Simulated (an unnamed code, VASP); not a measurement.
# Te (Tellurium): VASP beside the unnamed code, part 2 of 2

Wanted: the spread between two codes on one cell, functional and k mesh.

VASP 6.6.1 and the unnamed code.

So far: Starting point; VASP: band structure, r2SCAN0.

The database entry behind the starting cell differs from later determinations by our own check (inner coordinate of an old entry), so it need not match the best structure at ambient conditions.

**3. The unnamed code: band structure, r2SCAN0**

Level of this step: the unnamed code beside VASP: Kohn-Sham DFT, plane waves, r2SCAN0 (unnamed code).

The unnamed code runs on its default PAW (the set named soft_2) files.

The same cell, functional, mesh and smearing now go to the unnamed code, which takes its cutoff from its data sets.

Input file input.yaml:

```yaml
crystal:
  lattice:
    - [4.454, 0.0, 0.0]
    - [-2.227, 3.8572771485, 0.0]
    - [0.0, 0.0, 5.924]
  atoms:
    - { symbol: Te, position: [0.269, 0.0, 0.3333333333] }
    - { symbol: Te, position: [0.0, 0.269, 0.6666666667] }
    - { symbol: Te, position: [0.731, 0.731, 0.0] }
hamiltonian:
  xc: r2scan0
  pseudopotentials: { kind: paw }
kpoints:
  mp_grid: { grid: [4, 4, 3] }
  band_path:
    path:
      - [0.0, 0.0, 0.0]
      - [0.4, 0.0, 0.0]
      - [0.4, 0.2, 0.0]
      - [0.2, 0.2, 0.0]
      - [0.0, 0.0, 0.1]
      - [0.0, 0.0, 0.5]
      - [0.4, 0.0, 0.5]
      - [0.4, 0.2, 0.5]
      - [0.36667, 0.26667, 0.5]
      - [0.33333, 0.33333, 0.5]
      - [0.2, 0.2, 0.5]
      - [0.5, 0.0, 0.4]
      - [0.33333, 0.33333, 0.0]
      - [0.33333, 0.33333, 0.5]
    npoints: 1
scf:
  occupations: { method: gaussian, width: 0.02 }
  n_extra_bands: 7
output:
  forces: true
  stress: true
  eigenvalues: true
```

On the command line:

```console
dft run input.yaml --threads 4 --pin off --max-ram 9216MiB --backend cpu --events-out ev --progress --plain --runs-dir out
```

Numbers of over 12 decimals in the logs are rounded to 6 here.

The program printed:

```text
Warning: output.stress: scf.convergence.dr2_threshold = 1e-7 eV (the SCF's general default) is looser than the 3e-10 eV advised for a printed stress (1e-10 eV for each atom of the cell: 3). What an SCF threshold leaves in a stress goes as its square root, and in the free energy as the threshold itself, and one threshold admits the most on a small cell: [figures from the program's tests cut] Set scf.convergence.dr2_threshold to 3e-10 eV or tighter. The threshold is an SCF's pass mark: one that does not reach it within its budget of iterations ends unconverged, or closes short of it on a stop that the run arms, and scf.convergence.dr2_threshold's page says what that costs each kind of run
Warning: output.stress: scf.exx.energy_threshold = 1e-6 eV is looser than the 3e-8 eV advised for a stress under a hybrid functional (1e-8 eV for each atom of the cell: 3). Every SCF of the exchange loop can meet its threshold on dr2 while the loop round them stops early: no threshold on dr2 bounds what that leaves in the stress. Set scf.exx.energy_threshold to 3e-8 eV or tighter. The threshold is the loop's pass mark: a loop that does not reach it within its budget of cycles ends unconverged, and scf.exx.energy_threshold's page has the law
scf.n_extra_bands = 7 over 24 filled bands (N_el = 48.0): the run solves 31 bands
Engine: dft, x86_64-unknown-linux-gnu
Pseudopotentials: kind: paw
Pseudopotential: Te, paw, valence charge 16, recommended cutoff 500 eV (meta_gga), Te.paw
Functional definition: r2SCAN0
  parameter a = 0.25
  parameter k0 = 0.174
  parameter k1 = 0.065
  parameter a1 = 4.9479
  exchange = (1 - a)*r2scan_x(k0 = k0, k1 = k1, a1 = a1) + a*exact_x
  correlation = r2scan_c
Crystal: 3 atoms, lattice volume = 101.776 Å³
Basis set: ecut = 500 eV, 2595 PW (Γ), exchange–correlation on 144×144×180 points (64 copies of the dense FFT grid, shifted against one another)
Bands: 31, of which v1, the nominal top of the filled ones, is band 24 counted from 1 (23 counted from 0)
Symmetry: 6 space group operations
Space group: P3121 (ITA 152), of the structure as read, at distance tolerance 4.7e-5 Å
k-points: 9 of 48 (time reversal used)
Non-local potential: Te, projectors of the file, l = 0: 2, l = 1: 2, l = 2: 2, l = 3: 2
PAW form: soft (Blöchl's): semilocal exchange-correlation on the pseudo side does not see the compensation charge
PAW frozen core: Te, regenerated for the run's functional, and the local potential with it (the file was generated under x = pbe(κ = 0.804, μ = 0.219515), c = pbe(β = 0.066725))
PAW one-centre angular grid: Te, 590 points (default); XC on 160 Gauss nodes
Initial density: superposition of atomic densities (neutral atoms: chi_scale 0, normalization atom), corrected by the library's trained network
Initial wavefunctions: pseudopotential atomic-orbital guess
Functional: x = r2scan, c = r2scan; τ floored in thin density (d = 2e-4 eV/Å³), warm-up for x = 0.75 r2scan + 0.25 exact, c = r2scan; τ floored in thin density (d = 2e-4 eV/Å³)
SCF iter   1: F=—  HF=-20984.394102 eV  |F-HF|=—  |Δ(HF+E_count)|=         —  Δρ=3.46e-3  dr2=9.52e-3  dr2_τ=2.72e-3  ethr=1.77e-3  ⟨swp⟩=13.3  Hψ=1280  notcnv=1
preconditioner: auto → none  [insulator: Δε(μ)=0.937 eV  Ē_g=10.399 eV  σ=0.020 eV  W_gap=1.00  n_scr=22 (ndim 8)  ℏωp=15.6 eV  f_vac=0.027  D(μ)=0.00/eV (n_scr^D=0)]
SCF iter   2: F=—  HF=-20984.409146 eV  |F-HF|=—  |Δ(HF+E_count)|=   1.50e-2  Δρ=1.82e-3  dr2=1.80e-3  dr2_τ=5.80e-5  ethr=1.98e-5  ⟨swp⟩=5.1  Hψ=881  notcnv=0  defer=15
SCF iter   3: F=—  HF=-20984.410615 eV  |F-HF|=—  |Δ(HF+E_count)|=   1.47e-3  Δρ=6.27e-4  dr2=2.36e-4  dr2_τ=1.09e-5  ethr=3.75e-6  ⟨swp⟩=3.4  Hψ=654  notcnv=0  defer=6
iter 4 solved again at ethr=9.62e-9 eV; its pass at ethr=4.92e-7 eV (dr2=4.62e-6 eV) is discarded
SCF iter   4: F=-20984.410812 eV  HF=-20984.410814 eV  |F-HF|=1.90e-6  |Δ(HF+E_count)|=   1.99e-4  Δρ=6.70e-5  dr2=4.80e-6  dr2_τ=1.52e-7  ethr=9.62e-9  ⟨swp⟩=3.2  Hψ=1292  notcnv=0  defer=1
SCF 1 stopped early in 4 iterations: F = -20984.410812 eV  dr2 = 4.80e-6
  greatest PAW one-centre occupation: 0.997 electrons in one spin orbital (limit 2), on the Te atom at site 0 (counted from 0), in its partial waves of l = 2
Initial density: handed on by an earlier stage of this run
Initial wavefunctions: those handed on with the density
Functional: x = 0.75 r2scan + 0.25 exact, c = r2scan; τ floored in thin density (d = 2e-4 eV/Å³)
Frozen-core exchange: fock
SCF iter   1: F=—  HF=-20984.169363 eV  |F-HF|=—  |Δ(HF+E_count)|=         —  Δρ=2.53e-3  dr2=5.22e-3  dr2_τ=6.22e-5  ethr=1.00e-7  ⟨swp⟩=11.3  Hψ=1585  notcnv=0
preconditioner: auto → none  [insulator: Δε(μ)=1.908 eV  Ē_g=12.107 eV  σ=0.020 eV  W_gap=1.00  n_scr=22 (ndim 8)  ℏωp=15.6 eV  f_vac=0.027  D(μ)=0.00/eV (n_scr^D=0)]
SCF iter   2: F=—  HF=-20984.167964 eV  |F-HF|=—  |Δ(HF+E_count)|=   1.40e-3  Δρ=7.01e-4  dr2=3.11e-3  dr2_τ=1.37e-5  ethr=1.00e-7  ⟨swp⟩=5.0  Hψ=1023  notcnv=0
SCF iter   3: F=—  HF=-20984.180190 eV  |F-HF|=—  |Δ(HF+E_count)|=   1.22e-2  Δρ=7.02e-4  dr2=5.59e-4  dr2_τ=3.27e-6  ethr=1.00e-7  ⟨swp⟩=4.7  Hψ=991  notcnv=0
Mixer restart at iter 3: flushing history
SCF iter   4: F=—  HF=-20984.180950 eV  |F-HF|=—  |Δ(HF+E_count)|=   7.61e-4  Δρ=2.67e-4  dr2=7.17e-5  dr2_τ=4.39e-7  ethr=1.00e-7  ⟨swp⟩=4.2  Hψ=762  notcnv=0
SCF iter   5: F=—  HF=-20984.181013 eV  |F-HF|=—  |Δ(HF+E_count)|=   6.27e-5  Δρ=1.29e-4  dr2=1.30e-5  dr2_τ=1.72e-7  ethr=1.00e-7  ⟨swp⟩=3.7  Hψ=568  notcnv=0  defer=1
SCF iter   6: F=-20984.181020 eV  HF=-20984.181021 eV  |F-HF|=1.02e-6  |Δ(HF+E_count)|=   8.16e-6  Δρ=2.91e-5  dr2=1.28e-6  dr2_τ=4.77e-8  ethr=2.40e-8  ⟨swp⟩=3.4  Hψ=603  notcnv=0  defer=1
SCF 2 stopped early in 6 iterations: F = -20984.181020 eV  dr2 = 1.28e-6
  Residual-converged pass: ⟨swp⟩=4.0  Hψ=811  notcnv=0  max |occ|·‖R‖ = 6.3e-6 eV (tolerance 6.7e-6 eV)  dr2=1.29e-6  dr2_τ=4.86e-8  dr2_onsite=1.11e-7  max |Δocc| = 0.0e0
  greatest PAW one-centre occupation: 0.998 electrons in one spin orbital (limit 2), on the Te atom at site 2 (counted from 0), in its partial waves of l = 2
hybrid outer 1: dexx = +1.712e-2 eV, tail = 8.43e-5 eV
Frozen-core exchange: fock
SCF iter   1: F=—  HF=-20984.181008 eV  |F-HF|=—  |Δ(HF+E_count)|=         —  Δρ=2.88e-5  dr2=5.53e-7  dr2_τ=2.39e-8  ethr=8.78e-7  ⟨swp⟩=4.6  Hψ=639  notcnv=0
preconditioner: auto → none  [insulator: Δε(μ)=1.984 eV  Ē_g=12.123 eV  σ=0.020 eV  W_gap=1.00  n_scr=22 (ndim 8)  ℏωp=15.6 eV  f_vac=0.026  D(μ)=0.00/eV (n_scr^D=0)]
SCF iter   2: F=—  HF=-20984.181010 eV  |F-HF|=—  |Δ(HF+E_count)|=   1.47e-6  Δρ=1.99e-5  dr2=3.55e-7  dr2_τ=5.32e-9  ethr=1.01e-9  ⟨swp⟩=4.4  Hψ=902  notcnv=0  defer=1
SCF iter   3: F=—  HF=-20984.181010 eV  |F-HF|=—  |Δ(HF+E_count)|=   5.83e-9  Δρ=4.35e-6  dr2=1.54e-8  dr2_τ=2.93e-10  ethr=7.23e-10  ⟨swp⟩=3.6  Hψ=600  notcnv=0  defer=3
SCF iter   4: F=—  HF=-20984.181010 eV  |F-HF|=—  |Δ(HF+E_count)|=   1.74e-9  Δρ=1.66e-6  dr2=4.87e-9  dr2_τ=1.23e-10  ethr=2.90e-11  ⟨swp⟩=4.3  Hψ=810  notcnv=0  defer=5
SCF iter   5: F=-20984.181010 eV  HF=-20984.181010 eV  |F-HF|=7.28e-11  |Δ(HF+E_count)|=   2.24e-9  Δρ=3.02e-7  dr2=9.60e-11  dr2_τ=3.07e-12  ethr=9.43e-12  ⟨swp⟩=3.8  Hψ=728  notcnv=0  defer=7
SCF 3 converged in 5 iterations: F = -20984.181010 eV  dr2 = 9.60e-11
  Residual-converged pass: ⟨swp⟩=3.2  Hψ=624  notcnv=0  max |occ|·‖R‖ = 5.4e-7 eV (tolerance 5.4e-7 eV)  dr2=1.02e-10  dr2_τ=3.09e-12  dr2_onsite=3.71e-11  max |Δocc| = 0.0e0
  greatest PAW one-centre occupation: 0.998 electrons in one spin orbital (limit 2), on the Te atom at site 0 (counted from 0), in its partial waves of l = 2
hybrid outer 2: dexx = +8.746e-7 eV, tail = 1.36e-8 eV, Δε = 2.11e-3 eV (about 5.10e-5 eV left of the loop's levels), ΔF = 8.51e-3 eV/Å (tail 9.48e-4)
NSCF: frozen V_eff on 14 k-points
hybrid SCF converged: 2 outer / 11 inner (+4 warm-up), last move |dexx| = 8.75e-7 eV, tail = 1.36e-8 eV
Stability not checked: this state was not tested for a lower state beside it, because the functional holds exact exchange (a hybrid, or Hartree-Fock), whose exchange loop this test does not read (fock_operator; see scf.lower_state_search)
Free energy (F): -20984.181010 eV
Frozen-core exchange: fock
Harris-Foulkes:  -20984.181010 eV  (|F-HF|=7.28e-11)
Internal energy: -20984.181010 eV  (E = F + TS)
E sigma→0 (E₀):  -20984.181010 eV
Fermi energy:    8.749990 eV
--- Per-component energies (eV) ---
  E_band       = -945.242485
  E_kinetic    = 538.999489
  E_local      = -3815.082692  (includes V_loc(G=0)·N_el)
  E_nonlocal   = -935.365599
  E_hartree    = 2430.417650
  E_xc         = -268.332348
  E_vxc        = -255.822437  (∫ρ·V_xc dr)
  E_exx        = -154.792684  (= α·E_x^exact, valence–valence)
  E_paw        = -13979.912449  (= ΣΔE_a)
  E_vpaw       = -1042.670802  (= ΣTr[D̂ρ^β])
  E_aug_tail   = -0.000114  (compensation charges beyond the density's cutoff)
  E_vtau       = 13.450045  (kinetic-family band-sum trace: ∫τ·v_τ [+ j·A + Jᵃ·Aᵃ] dr)
  E_ewald      = -4800.294125
  E_core_change = 0.181862  (= ΣΔE_core)
  E_smearing   = -0.000000  (= −TS)
  E_closure    = 0.000000  (closes the sum)
  Σ components = -20984.181010   (vs F -20984.181010, Δ=0.00e0)
--- Forces (eV/Å), atoms counted from 1 ---
  atom   1  Te    -0.53211914     0.00000000    -0.00000000
  atom   2  Te     0.26605957    -0.46082869     0.00000000
  atom   3  Te     0.26605957     0.46082869    -0.00000000
  max |Σ_I F_I| component: 2.31e-18 eV/Å
--- Stress (GPa, compression-positive) ---
        0.135129       0.000000       0.000000
        0.000000       0.135129       0.000000
        0.000000       0.000000      -1.217769
  P = ⅓ Tr σ = -0.3158 GPa (-3.158 kbar)
--- Band table (eV; the first three rows and the last of 9) ---
  k-point 0: bands = [... 20 lower, 5.0138, 6.0763, 6.0763, 6.9514, 10.2617, 10.2617, 10.9669, 14.5867, ... 3 higher]
  k-point 1: bands = [... 20 lower, 5.1216, 6.2861, 6.5681, 6.9055, 9.7421, 9.7639, 10.1368, 13.7686, ... 3 higher]
  k-point 2: bands = [... 20 lower, 4.1071, 6.3477, 6.9171, 7.0478, 10.0944, 10.3448, 11.2020, 13.3058, ... 3 higher]
  k-point 8: bands = [... 20 lower, 3.3504, 5.3476, 6.9679, 7.7576, 9.9501, 10.8547, 12.0752, 14.4209, ... 3 higher]
```

It took 84 s on 4 threads of Intel Xeon Platinum 8375C at 2.90GHz (Ice Lake), shared host; peak memory 1.5 GiB.

**4. Side by side**

Known differences besides the PAW data sets themselves: exact exchange at q = 0 is treated differently, which shows on coarse meshes; VASP keeps PBE cores, the unnamed code makes them for the functional; the data sets hold 48 valence electrons in the unnamed code (default PAW (the set named soft_2) files) and 18 in VASP; the cutoff is 500 eV in the unnamed code and 400 eV in VASP; VASP takes a coarser grid for exact exchange (PRECFOCK = Fast). Total energies have different zeros and are not compared.

Compared:

```csv
quantity,unnamed code,VASP,difference
gap over the path points (eV),1.227,1.174,+0.053
```

Forces (eV/Å; atoms numbered as in POSCAR):

```csv
atom,"unnamed code x, y, z","VASP x, y, z"
Te1,"-0.532, 0.000, 0.000","-0.572, 0.000, 0.000"
Te2,"0.266, -0.461, 0.000","0.286, -0.495, 0.000"
Te3,"0.266, 0.461, 0.000","0.286, 0.495, 0.000"
```

Levels at points of the path, from each program's valence-band top (eV; 4 filled, then empty):

```csv
k (reciprocal lattice),unnamed code,VASP
0.000 0.000 0.000,-3.11 -2.04 -2.04 -1.17 2.14 2.14 2.85,-3.12 -2.05 -2.05 -1.17 2.15 2.15 2.89
0.400 0.000 0.000,-4.37 -3.49 -1.21 -1.05 1.96 2.09 4.40,-4.36 -3.48 -1.19 -1.04 1.95 2.09 4.43
0.400 0.200 0.000,-3.97 -3.92 -2.52 -2.51 3.27 3.66 4.91,-3.96 -3.91 -2.51 -2.50 3.29 3.68 4.93
0.200 0.200 0.000,-3.62 -2.54 -2.07 -1.98 3.03 3.19 3.44,-3.62 -2.54 -2.05 -1.97 3.03 3.18 3.46
0.000 0.000 0.100,-2.97 -2.04 -1.96 -1.17 2.06 2.07 2.74,-2.98 -2.03 -1.98 -1.17 2.07 2.08 2.77
0.000 0.000 0.500,-3.16 -1.75 -1.32 -1.32 1.48 1.63 1.63,-3.14 -1.73 -1.31 -1.31 1.51 1.62 1.62
0.400 0.000 0.500,-4.05 -2.82 -2.50 -0.67 2.26 3.12 3.77,-4.06 -2.82 -2.49 -0.66 2.26 3.14 3.80
0.400 0.200 0.500,-5.34 -1.51 -1.08 -0.05 1.66 2.57 3.01,-5.33 -1.49 -1.08 -0.05 1.64 2.58 3.03
0.367 0.267 0.500,-5.70 -1.27 -0.41 0.00 1.42 2.44 2.64,-5.68 -1.25 -0.41 0.00 1.38 2.45 2.65
0.333 0.333 0.500,-5.88 -1.19 -0.04 -0.04 1.23 2.46 2.46,-5.87 -1.18 -0.03 -0.03 1.17 2.47 2.47
```

The forces differ by 23 meV/Å r.m.s., which is 7.0 % of the r.m.s. force of 0.33 eV/Å (both taken over all components). Among the levels compared (up to four filled and three empty ones at each point), filled levels agree within 22 meV and empty ones within 53 meV.

**5. What moves the difference**

The difference is large enough to ask for its cause, so further runs change the set-up of one program at a time, as the table lists.

```csv
run,r.m.s. force difference (% of the r.m.s. force)
as above,7.0
"cores kept as stored, as VASP does",6.9
The unnamed code's larger PAW set (cutoff 430 eV),6.8
```

Wall times of the further runs, in the table's order: the unnamed code 94 s and the unnamed code 1.9 min, on 4 threads of Intel Xeon Platinum 8375C at 2.90GHz (Ice Lake), shared host.

**6. Results**

```yaml
r_m_s_force_difference_band_structure_r2scan0: 7.0 % of the r.m.s. force
difference_in_gap_over_the_path_points_band_structure_r2scan0: 0.053 eV
```

The r.m.s. force difference is 7.0 % of the r.m.s. force (band structure, r2SCAN0), beyond the 3 % picked in this series as the mark of a large difference. For band structure, r2SCAN0: no further run halves the r.m.s. force difference; only the unnamed code's side was varied. 1 further run on this material is not shown. How closely two codes agree says nothing of how well the functional describes the real material.

[Lines on the potential files, build, host, timing and source positions are cut from VASP's logs without a mark.]

[Logs are printed without paths, hosts, clocks, repeated set-up lines and the standing remarks that a program may print on its own settings, such as how far it seeks lower states.]

[Hosts, paths, dates, database ids (printed as entryN), source tags and the programs' standing remarks are cut or masked in the printed files.]
